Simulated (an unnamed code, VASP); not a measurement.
# Cross-check of GeSe between VASP and the unnamed code

Aim: how closely do two programs agree when they are given the same cell, functional and k mesh? Of the first pair: The structure shown is the start of the unnamed-code relaxation below; VASP solves that cell, so the two are compared at the walk's first step.

Calculated with the unnamed code; plane waves, with VASP 6.6.1 beside it; PBE with D3(BJ).

## 1. Starting point

Symmetry: Pnma, No. 62, orthorhombic system. Conventional cell: a = 11.215 Å, b = 3.909 Å, c = 4.550 Å, α = 90.00°, β = 90.00°, γ = 90.00°. Ge has 3 Se at 2.61 to 2.62 Å nearest. Se has 3 Ge at 2.61 to 2.62 Å nearest. Farther neighbours and most contacts between anions are not listed.

## 2. The unnamed code: relaxation, PBE with D3(BJ)

The unnamed code runs on its PAW soft_1 files.

The two programs are compared at the cell with which this relaxation starts, whose forces are those of its first step.

The input, input.yaml:

```yaml
crystal:
  lattice:
    - [11.2153422201, 0.0, 0.0]
    - [0.0, 3.9090173857, 0.0]
    - [0.0, 0.0, 4.5502686424]
  atoms:
    - { symbol: Ge, position: [0.1257012697, 0.75, 0.8800148046] }
    - { symbol: Ge, position: [0.6257012697, 0.75, 0.6199851954] }
    - { symbol: Ge, position: [0.3742987303, 0.25, 0.3800148046] }
    - { symbol: Ge, position: [0.8742987303, 0.25, 0.1199851954] }
    - { symbol: Se, position: [0.8529857053, 0.75, 0.5009531098] }
    - { symbol: Se, position: [0.3529857053, 0.75, -0.0009531098] }
    - { symbol: Se, position: [0.6470142947, 0.25, 1.0009531098] }
    - { symbol: Se, position: [0.1470142947, 0.25, 0.4990468902] }
kpoints:
  mp_grid: { grid: [4, 8, 8] }
hamiltonian:
  xc: pbe
  dispersion: d3bj
  pseudopotentials: { kind: paw, paw: { folder: soft_1 } }
scf:
  occupations: { method: gaussian, width: 0.02 }
output:
  forces: true
  stress: true
  eigenvalues: true
relax:
  adjacent_minimum: "off"
  f_tol: 0.001
  max_steps: 60
  cell: { stress_tol: 0.01, fix: [volume] }
```

Started as:

```sh
$ dft run input.yaml --threads 4 --pin off --max-ram 16384MiB --backend cpu --events-out ev --progress --plain --runs-dir out
```

Numbers of over 12 decimals in the logs are rounded to 6 here.

The program printed:

```text
Engine: dft, aarch64-unknown-linux-gnu
Pseudopotentials: kind: paw
Pseudopotential: Ge, paw, valence charge 14, recommended cutoff 420 eV (normal), soft_1/Ge.paw
Pseudopotential: Se, paw, valence charge 16, recommended cutoff 420 eV (normal), soft_1/Se.paw
Functional definition: PBE
  parameter kappa = 0.804
  parameter beta = 0.066725
  exchange = pbe_x(kappa = kappa, mu = beta*pi^2/3)
  correlation = pbe_c(beta = beta)
Crystal: 8 atoms, lattice volume = 199.488 Å³
Basis set: ecut = 420 eV, 3867 PW (Γ), exchange–correlation on 150×54×64 points (8 copies of the dense FFT grid, shifted against one another)
Bands: 72, of which v1, the nominal top of the filled ones, is band 60 counted from 1 (59 counted from 0)
Symmetry: 8 space group operations
Space group: Pnma (ITA 62), of the structure as read, at distance tolerance 5.8e-5 Å
k-points: 75 of 256
Non-local potential: Ge, projectors of the file, l = 0: 2, l = 1: 2, l = 2: 3, l = 3: 1
Non-local potential: Se, projectors of the file, l = 0: 2, l = 1: 2, l = 2: 3, l = 3: 1
PAW form: soft (Blöchl's): semilocal exchange-correlation on the pseudo side does not see the compensation charge
PAW one-centre angular grid: Ge, 590 points (default); XC on 64 Gauss nodes
PAW one-centre angular grid: Se, 590 points (default); XC on 64 Gauss nodes
Initial density: superposition of atomic densities (chi_scale 0.1, normalization cell, long waves kept (reshape's long-wave potential 0.02 eV rms))
Initial wavefunctions: pseudopotential atomic-orbital guess
Functional: x = pbe(κ = 0.804, μ = 0.219515), c = pbe(β = 0.066725)
SCF iter   1: F=—  HF=-39061.801117 eV  |F-HF|=—  |Δ(HF+E_count)|=         —  Δρ=3.51e-2  dr2=3.29e0  ethr=3.10e-3  ⟨swp⟩=6.1  Hψ=17492  notcnv=0
preconditioner: auto → Resta (q_TF=auto, 2.507 Å⁻¹)  ε∞=4.6  [insulator: Δε(μ)=0.609 eV  Ē_g=8.749 eV  σ=0.020 eV  W_gap=1.00  n_scr=56 (ndim 8)  ℏωp=16.6 eV  f_vac=0.000  D(μ)=0.00/eV (n_scr^D=0)  ε∞_Penn≈4.6]
SCF iter   2: F=—  HF=-39061.108634 eV  |F-HF|=—  |Δ(HF+E_count)|=   6.92e-1  Δρ=1.81e-2  dr2=8.93e-1  ethr=2.74e-3  ⟨swp⟩=2.0  Hψ=6712  notcnv=0  defer=413
SCF iter   3: F=—  HF=-39060.892355 eV  |F-HF|=—  |Δ(HF+E_count)|=   2.16e-1  Δρ=3.55e-3  dr2=3.23e-2  ethr=7.44e-4  ⟨swp⟩=3.6  Hψ=8591  notcnv=0  defer=413
SCF iter   4: F=—  HF=-39060.871723 eV  |F-HF|=—  |Δ(HF+E_count)|=   2.06e-2  Δρ=1.57e-3  dr2=5.19e-3  ethr=2.69e-5  ⟨swp⟩=3.0  Hψ=9313  notcnv=0  defer=413
SCF iter   5: F=—  HF=-39060.874316 eV  |F-HF|=—  |Δ(HF+E_count)|=   2.59e-3  Δρ=3.11e-4  dr2=2.52e-4  ethr=4.33e-6  ⟨swp⟩=3.0  Hψ=8474  notcnv=0  defer=413
SCF iter   6: F=—  HF=-39060.874464 eV  |F-HF|=—  |Δ(HF+E_count)|=   1.48e-4  Δρ=1.17e-4  dr2=2.57e-5  ethr=2.10e-7  ⟨swp⟩=2.0  Hψ=9487  notcnv=0  defer=413
SCF iter   7: F=—  HF=-39060.874523 eV  |F-HF|=—  |Δ(HF+E_count)|=   5.94e-5  Δρ=3.62e-5  dr2=2.92e-6  ethr=2.14e-8  ⟨swp⟩=2.0  Hψ=9900  notcnv=0  defer=413
SCF iter   8: F=—  HF=-39060.874526 eV  |F-HF|=—  |Δ(HF+E_count)|=   3.03e-6  Δρ=1.07e-5  dr2=2.04e-7  ethr=2.43e-9  ⟨swp⟩=2.0  Hψ=9487  notcnv=0  defer=413
SCF iter   9: F=-39060.874527 eV  HF=-39060.874527 eV  |F-HF|=9.33e-9  |Δ(HF+E_count)|=   4.03e-7  Δρ=1.79e-6  dr2=6.40e-9  ethr=8.33e-11  ⟨swp⟩=10.1  Hψ=21441  notcnv=0
SCF 1 converged in 9 iterations: F = -39060.874527 eV  dr2 = 6.40e-9
  greatest PAW one-centre occupation: 1.000 electrons in one spin orbital (limit 2), on the Se atom at site 7 (counted from 0), in its partial waves of l = 2
relax step   1: F+E_penalty+E_count = -39060.87452679 eV  Δ(F+E_penalty+E_count) = +0.000e0 eV  max|allowed force component| = 9.853e-2 eV/Å  Δτ_max = 0.0000 Å  P = -2.818 GPa  Ω = 199.488 Å³  fix = [volume]  reactions: volume -2.818 GPa  (9 SCF iters, dr2 threshold 1.00e-7 eV, accepted)
[...]
relax step   7: F+E_penalty+E_count = -39060.88188105 eV  Δ(F+E_penalty+E_count) = -1.262e-5 eV  max|allowed force component| = 1.787e-4 eV/Å  Δτ_max = 0.0018 Å  P = -2.195 GPa  Ω = 199.488 Å³  fix = [volume]  reactions: volume -2.195 GPa  (6 SCF iters, dr2 threshold 9.59e-10 eV, accepted)
[...]
relax step   8: F+E_penalty+E_count = -39060.88188868 eV  Δ(F+E_penalty+E_count) = -7.627e-6 eV  max|allowed force component| = 1.646e-4 eV/Å  Δτ_max = 0.0000 Å  P = -2.195 GPa  Ω = 199.488 Å³  fix = [volume]  reactions: volume -2.195 GPa  stress off target by 9.53e-4 GPa on what of the cell is left free  SCF on the basis re-selected at this cell (its energy is not comparable with the rows above)  (7 SCF iters)
basis re-selected at this cell: Δ(F+E_penalty+E_count) = -7.627e-6 eV, ΔP = +0.001 GPa vs the last step (what re-selecting the basis moved, of the pressure what is left beyond the Pulay correction that the steps carried, after the strain that the cell walked since its last selection, with what the two solves' SCF thresholds leave and, on support functions, any second-order correction that the steps lacked; it is no measure of the basis error at this ecutwfc). The dense FFT grid was sized anew with the basis: this SCF ran on 80×27×32 points, the steps before it on 75×27×32, so part of this shift can come from that change (see relax.cell in the input reference). [rest of the remark cut]
SCF converged after 7 iterations
Free energy (F): -39060.881889 eV
Harris-Foulkes:  -39060.881889 eV  (|F-HF|=7.28e-12)
Internal energy: -39060.881889 eV  (E = F + TS)
E sigma→0 (E₀):  -39060.881889 eV
Fermi energy:    7.684924 eV
--- Per-component energies (eV) ---
  E_band       = -2225.666583
  E_kinetic    = 802.770954
  E_local      = -19585.946018  (includes V_loc(G=0)·N_el)
  E_nonlocal   = -566.760985
  E_hartree    = 9808.704290
  E_xc         = -626.450659
  E_vxc        = -619.582067  (∫ρ·V_xc dr)
  E_paw        = -16548.275943  (= ΣΔE_a)
  E_vpaw       = -1873.555603  (= ΣTr[D̂ρ^β])
  E_aug_tail   = -0.001521  (compensation charges beyond the density's cutoff)
  E_ewald      = -12342.173493
  E_disp       = -2.748514  (pairwise vdW)
  E_smearing   = -0.000000  (= −TS)
  E_closure    = 0.000000  (closes the sum)
  Σ components = -39060.881889   (vs F -39060.881889, Δ=0.00e0)
--- Forces (eV/Å), atoms counted from 1 ---
  atom   1  Ge     0.00002833     0.00000000     0.00013487
  atom   2  Ge     0.00002833     0.00000000    -0.00013487
  atom   3  Ge    -0.00002833     0.00000000     0.00013487
  atom   4  Ge    -0.00002833     0.00000000    -0.00013487
  atom   5  Se     0.00002653     0.00000000    -0.00016458
  atom   6  Se     0.00002653     0.00000000     0.00016458
  atom   7  Se    -0.00002653     0.00000000    -0.00016458
  atom   8  Se    -0.00002653     0.00000000     0.00016458
  max |Σ_I F_I| component: 5.42e-20 eV/Å
--- Stress (GPa, compression-positive) ---
       -2.193878       0.000000       0.000000
        0.000000      -2.195320       0.000000
        0.000000       0.000000      -2.195295
  P = ⅓ Tr σ = -2.1948 GPa (-21.948 kbar)
--- Band table (eV; the first three rows and the last of 75) ---
  k-point 0: bands = [... 56 lower, 5.9586, 6.2972, 6.5412, 7.1604, 8.1676, 9.8947, 9.8985, 9.9101, ... 8 higher]
  k-point 1: bands = [... 56 lower, 5.9516, 6.2878, 6.5151, 7.1054, 8.2007, 9.5388, 9.8997, 10.0244, ... 8 higher]
  k-point 2: bands = [... 56 lower, 5.8990, 6.3266, 6.8625, 7.0218, 8.4654, 8.7889, 9.3597, 9.7811, ... 8 higher]
  k-point 74: bands = [... 56 lower, 5.9082, 5.9082, 5.9082, 5.9082, 9.9517, 9.9517, 9.9517, 9.9517, ... 8 higher]
--- Relaxed structure (7 steps of the walk, 7 accepted, 1 SCFs on fresh bases) ---
  F+E_penalty+E_count = -39060.88188868 eV   max|allowed force component| = 1.646e-4 eV/Å   (the final SCF, on the basis selected at the relaxed cell)
  cell:  # Å, volume = 199.4882 Å³
    - [11.249018, 0.0, 0.0]
    - [0.0, 3.884570, 0.0]
    - [0.0, 0.0, 4.565198]
  atoms:
    - { symbol: Ge, position: [0.127365, 0.750000, 0.877215] }
    - { symbol: Ge, position: [0.627365, 0.750000, 0.622785] }
    - { symbol: Ge, position: [0.372635, 0.25, 0.377215] }
    - { symbol: Ge, position: [0.872635, 0.25, 0.122785] }
    - { symbol: Se, position: [0.852178, 0.750000, 0.500695] }
    - { symbol: Se, position: [0.352178, 0.750000, -0.000695332] }
    - { symbol: Se, position: [0.647822, 0.25, 1.000695] }
    - { symbol: Se, position: [0.147822, 0.25, 0.499305] }
```

Elapsed: 2.3 min, on 4 threads of Arm Neoverse V2, shared host; peak memory 1.1 GiB.

The column dr2 measures how far the density is from self-consistency, as an energy; F and HF (Harris–Foulkes) agree once it is small.

## 3. VASP: single point, PBE with D3(BJ), start cell, pair 1

The same cell, functional, mesh and smearing now go to VASP, with its own data sets.

Lines of VASP's logs that name or quote its potential files are left out.

The input, INCAR:

```
SYSTEM = GeSe
PREC = Accurate
ENCUT = 410
EDIFF = 1E-06
NELM = 120
ISMEAR = 0
SIGMA = 0.02
LREAL = .FALSE.
ALGO = Normal
GGA = PE
IVDW = 12
NBANDS = 49
LORBIT = 11
LWAVE = .FALSE.
LCHARG = .FALSE.
ISIF = 2
LASPH = .TRUE.
GGA_COMPAT = .FALSE.
EFERMI = MIDGAP
KPAR = 2
```

The input, POSCAR:

```
GeSe
1.0
   11.2153420000      0.0000000000      0.0000000000
    0.0000000000      3.9090170000      0.0000000000
    0.0000000000      0.0000000000      4.5502690000
Ge Se
4 4
Direct
    0.1257012938      0.7500000640      0.8800147859
    0.6257012938      0.7500000640      0.6199851042
    0.3742987062      0.2499999360      0.3800146761
    0.8742987062      0.2499999360      0.1199852141
    0.8529857583      0.7500000640      0.5009530206
    0.3529856691      0.7500000640      0.9990468695
    0.6470143309      0.2499999360      0.0009531305
    0.1470143309      0.2499999360      0.4990467597
```

The input, KPOINTS:

```
Automatic mesh
0
Gamma
4 8 8
0 0 0
```

The projector-augmented-wave data sets are Ge_d and Se (PBE family, release 64).

Started as:

```sh
$ mpirun -np 2 vasp_std
```

The program printed:

```text
[banner, memory and clock lines left out]
running    2 mpi-ranks, on    1 nodes
 distrk:  each k-point on    1 cores,    2 groups
 distr:  one band on    1 cores,    1 groups

 POSCAR found type information on POSCAR GeSe
 POSCAR found :  2 types and       8 ions
 LDA part: xc-table for (Slater+PW92), standard interpolation
 POSCAR, INCAR and KPOINTS ok, starting setup
 FFT: planning ... GRIDC
 FFT: planning ... GRID_SOFT
 FFT: planning ... GRID
 WAVECAR not read
 entering main loop
       N       E                     dE             d eps       ncg     rms          rms(c)
DAV:   1     0.824310312459E+03    0.82431E+03   -0.32466E+04  9200   0.296E+03
DAV:   2     0.123422650162E+03   -0.70089E+03   -0.67312E+03  7382   0.832E+02
DAV:   3    -0.232801067168E+02   -0.14670E+03   -0.14071E+03  8683   0.205E+02
DAV:   4    -0.339641802529E+02   -0.10684E+02   -0.10547E+02  8766   0.629E+01
DAV:   5    -0.342781394353E+02   -0.31396E+00   -0.31318E+00  8649   0.112E+01    0.633E+00
DAV:   6    -0.338694280221E+02    0.40871E+00   -0.81269E-01 10245   0.470E+00    0.393E+00
DAV:   7    -0.338657781578E+02    0.36499E-02   -0.29246E-01  9253   0.187E+00    0.129E+00
DAV:   8    -0.338649190552E+02    0.85910E-03   -0.27634E-02  9964   0.128E+00    0.214E-01
DAV:   9    -0.338652744664E+02   -0.35541E-03   -0.43073E-03  9000   0.522E-01    0.822E-02
DAV:  10    -0.338653688502E+02   -0.94384E-04   -0.46404E-04  8481   0.102E-01    0.332E-02
DAV:  11    -0.338654073872E+02   -0.38537E-04   -0.72328E-05  9422   0.607E-02    0.139E-02
DAV:  12    -0.338654036615E+02    0.37257E-05   -0.12983E-05  7343   0.182E-02    0.349E-03
DAV:  13    -0.338654043512E+02   -0.68967E-06   -0.26520E-06  6156   0.943E-03
   1 F= -.36615981E+02 E0= -.36615981E+02  d E =0.000000E+00
```

Hardware: 2 MPI ranks of Intel Xeon at 2.60GHz (Ice Lake), shared host.

Parts of OUTCAR (step 3):

```text
ion  position               nearest neighbor table
   1  0.126  0.750  0.880-   6 2.61   8 2.62   8 2.62
   2  0.626  0.750  0.620-   5 2.61   7 2.62   7 2.62
   3  0.374  0.250  0.380-   8 2.61   6 2.62   6 2.62
   4  0.874  0.250  0.120-   7 2.61   5 2.62   5 2.62
   5  0.853  0.750  0.501-   2 2.61   4 2.62   4 2.62
   6  0.353  0.750  0.999-   1 2.61   3 2.62   3 2.62
   7  0.647  0.250  0.001-   4 2.61   2 2.62   2 2.62
   8  0.147  0.250  0.499-   3 2.61   1 2.62   1 2.62

  LATTYP: Found a simple orthorhombic cell.
 ALAT       =     3.9090170000
 B/A-ratio  =     1.1640443109
 C/A-ratio  =     2.8690952227

 Subroutine GETGRP returns: Found  8 space group operations
 (whereof  2 operations were pure point group operations)

The static configuration has the point symmetry S_2 .
 The point group associated with its full space group is D_2h.

 Found     75 irreducible k-points:

   k-points           NKPTS =     75   k-points in BZ     NKDIM =     75   number of bands    NBANDS=     49

   dimension x,y,z NGX =    80 NGY =   28 NGZ =   30
   dimension x,y,z NGXF=   160 NGYF=   56 NGZF=   60

   ENCUT  =  410.0 eV  30.13 Ry    5.49 a.u.  18.52  6.45  7.51*2*pi/ulx,y,z

   NELECT =      80.0000    total number of electrons

 k-points in reciprocal lattice and weights: Automatic mesh
   0.00000000  0.00000000  0.00000000       0.004
   0.25000000  0.00000000  0.00000000       0.008
   0.50000000  0.00000000  0.00000000       0.004
   0.00000000  0.12500000  0.00000000       0.008
   0.25000000  0.12500000  0.00000000       0.016
   0.50000000  0.12500000  0.00000000       0.008
   0.00000000  0.25000000  0.00000000       0.008
   0.25000000  0.25000000  0.00000000       0.016
   0.50000000  0.25000000  0.00000000       0.008
[...]
0.25000000  0.50000000  0.50000000       0.008
   0.50000000  0.50000000  0.50000000       0.004

 average (electrostatic) potential at core
       1 -75.6481       2 -75.6481       3 -75.6481       4 -75.6481       5 -54.6133
       6 -54.6133       7 -54.6133       8 -54.6133

 E-fermi :   3.9492

 k-point     1 :       0.0000    0.0000    0.0000
  band No.  band energies     occupation
    ...
     36       1.8382      2.00000
     37       2.2513      2.00000
     38       2.5753      2.00000
     39       2.8100      2.00000
     40       3.4090      2.00000
     41       4.4110      0.00000
     42       6.1391      0.00000
     43       6.1953      0.00000
     44       6.2252      0.00000
     45       6.5340      0.00000
    ...

 k-point     2 :       0.2500    0.0000    0.0000
  band No.  band energies     occupation
    ...
     36       1.8078      2.00000
     37       2.1455      2.00000
     38       2.1849      2.00000
     39       2.9257      2.00000
     40       3.3493      2.00000
     41       4.9974      0.00000
     42       6.0090      0.00000
     43       6.0903      0.00000
     44       6.2450      0.00000
     45       6.6582      0.00000
    ...

 k-point     3 :       0.5000    0.0000    0.0000
  band No.  band energies     occupation
    ...
     36       1.7306      2.00000
     37       2.0119      2.00000
     38       2.0119      2.00000
     39       3.1613      2.00000
     40       3.1613      2.00000
     41       5.8405      0.00000
     42       5.8405      0.00000
     43       5.9878      0.00000
     44       5.9878      0.00000
     45       6.8507      0.00000
    ...

 Edisp (eV)   -2.75058

  Total      -3.65725    -3.76666    -3.65741     0.00000     0.00000     0.00000
  in kB     -29.37296   -30.25174   -29.37425     0.00000     0.00000     0.00000
  external pressure =      -29.67 kB  Pullay stress =        0.00 kB

  energy-cutoff  :      410.00
  volume of cell :      199.49
      direct lattice vectors                 reciprocal lattice vectors
    11.215342000  0.000000000  0.000000000     0.089163576  0.000000000  0.000000000
     0.000000000  3.909017000  0.000000000     0.000000000  0.255818790  0.000000000
     0.000000000  0.000000000  4.550269000     0.000000000  0.000000000  0.219767227

 POSITION                                       TOTAL-FORCE (eV/Angst)
 -----------------------------------------------------------------------------------
      1.40978      2.93176      4.00430         0.084614     -0.000000     -0.062988
      7.01745      2.93176      2.82110         0.084614     -0.000000      0.062988
      4.19789      0.97725      1.72917        -0.084614      0.000000     -0.062988
      9.80556      0.97725      0.54597        -0.084614      0.000000      0.062988
      9.56653      2.93176      2.27947        -0.059806      0.000000     -0.057278
      3.95886      2.93176      4.54593        -0.059806      0.000000      0.057278
      7.25649      0.97725      0.00434         0.059806      0.000000     -0.057278
      1.64882      0.97725      2.27080         0.059806      0.000000      0.057278
 -----------------------------------------------------------------------------------
    total drift:                               -0.000401     -0.000928      0.000913

  FREE ENERGIE OF THE ION-ELECTRON SYSTEM (eV)
  ---------------------------------------------------
  free  energy   TOTEN  =       -36.6159806441 eV

  energy  without entropy=      -36.6159806441  energy(sigma->0) =      -36.61598064

 total charge
# of ion       s       p       d       tot
------------------------------------------
    1        1.316   0.774  10.014  12.104
    2        1.316   0.774  10.014  12.104
    3        1.316   0.774  10.014  12.104
    4        1.316   0.774  10.014  12.104
    5        1.474   2.297   0.029   3.801
    6        1.474   2.297   0.029   3.801
    7        1.474   2.297   0.029   3.801
    8        1.474   2.297   0.029   3.801
--------------------------------------------------
tot         11.163  12.284  40.173  63.619

[... 3 further parts left out ...]
```

The run ends at a pressure of -2.97 GPa, with forces up to 0.11 eV/Å.

## 4. Comparison

Known differences besides the potentials themselves: the data sets hold 120 valence electrons in the unnamed code (on its PAW soft_1 files) and 80 in VASP; the cutoff is 420 eV in the unnamed code and 410 eV in VASP. Total energies have different zeros and are not compared.

Forces (eV/Å; atoms numbered as in POSCAR):

```csv
atom,"unnamed code x, y, z","VASP x, y, z"
Ge1,"0.099, 0.000, -0.075","0.085, 0.000, -0.063"
Ge2,"0.099, 0.000, 0.075","0.085, 0.000, 0.063"
Ge3,"-0.099, 0.000, -0.075","-0.085, 0.000, -0.063"
Ge4,"-0.099, 0.000, 0.075","-0.085, 0.000, 0.063"
Se5,"-0.067, 0.000, -0.068","-0.060, 0.000, -0.057"
Se6,"-0.067, 0.000, 0.068","-0.060, 0.000, 0.057"
Se7,"0.067, 0.000, -0.068","0.060, 0.000, -0.057"
Se8,"0.067, 0.000, 0.068","0.060, 0.000, 0.057"
```

The forces differ by 9.2 meV/Å r.m.s., which is 16.8 % of the r.m.s. force of 0.055 eV/Å (both taken over all components).

## 5. The unnamed code: relaxation, PBE with D3(BJ)

This run makes the geometry at which the two programs are then compared.

The structure compared here is the end of the unnamed-code relaxation.

This is the run of step 2 again, met here at its other cell.

(Continued in part 2 of 2.)

[Lines on the potential files, build, host, timing and source positions are cut from VASP's logs without a mark.]

[Logs are printed without paths, hosts, clocks, repeated set-up lines and the standing remarks that a program may print on its own settings, such as how far it seeks lower states.]

[Hosts, paths, dates, database ids (printed as entryN), source tags and the programs' standing remarks are cut or masked in the printed files.]

[VASP runs that did not converge can be left out without a line of their own.]
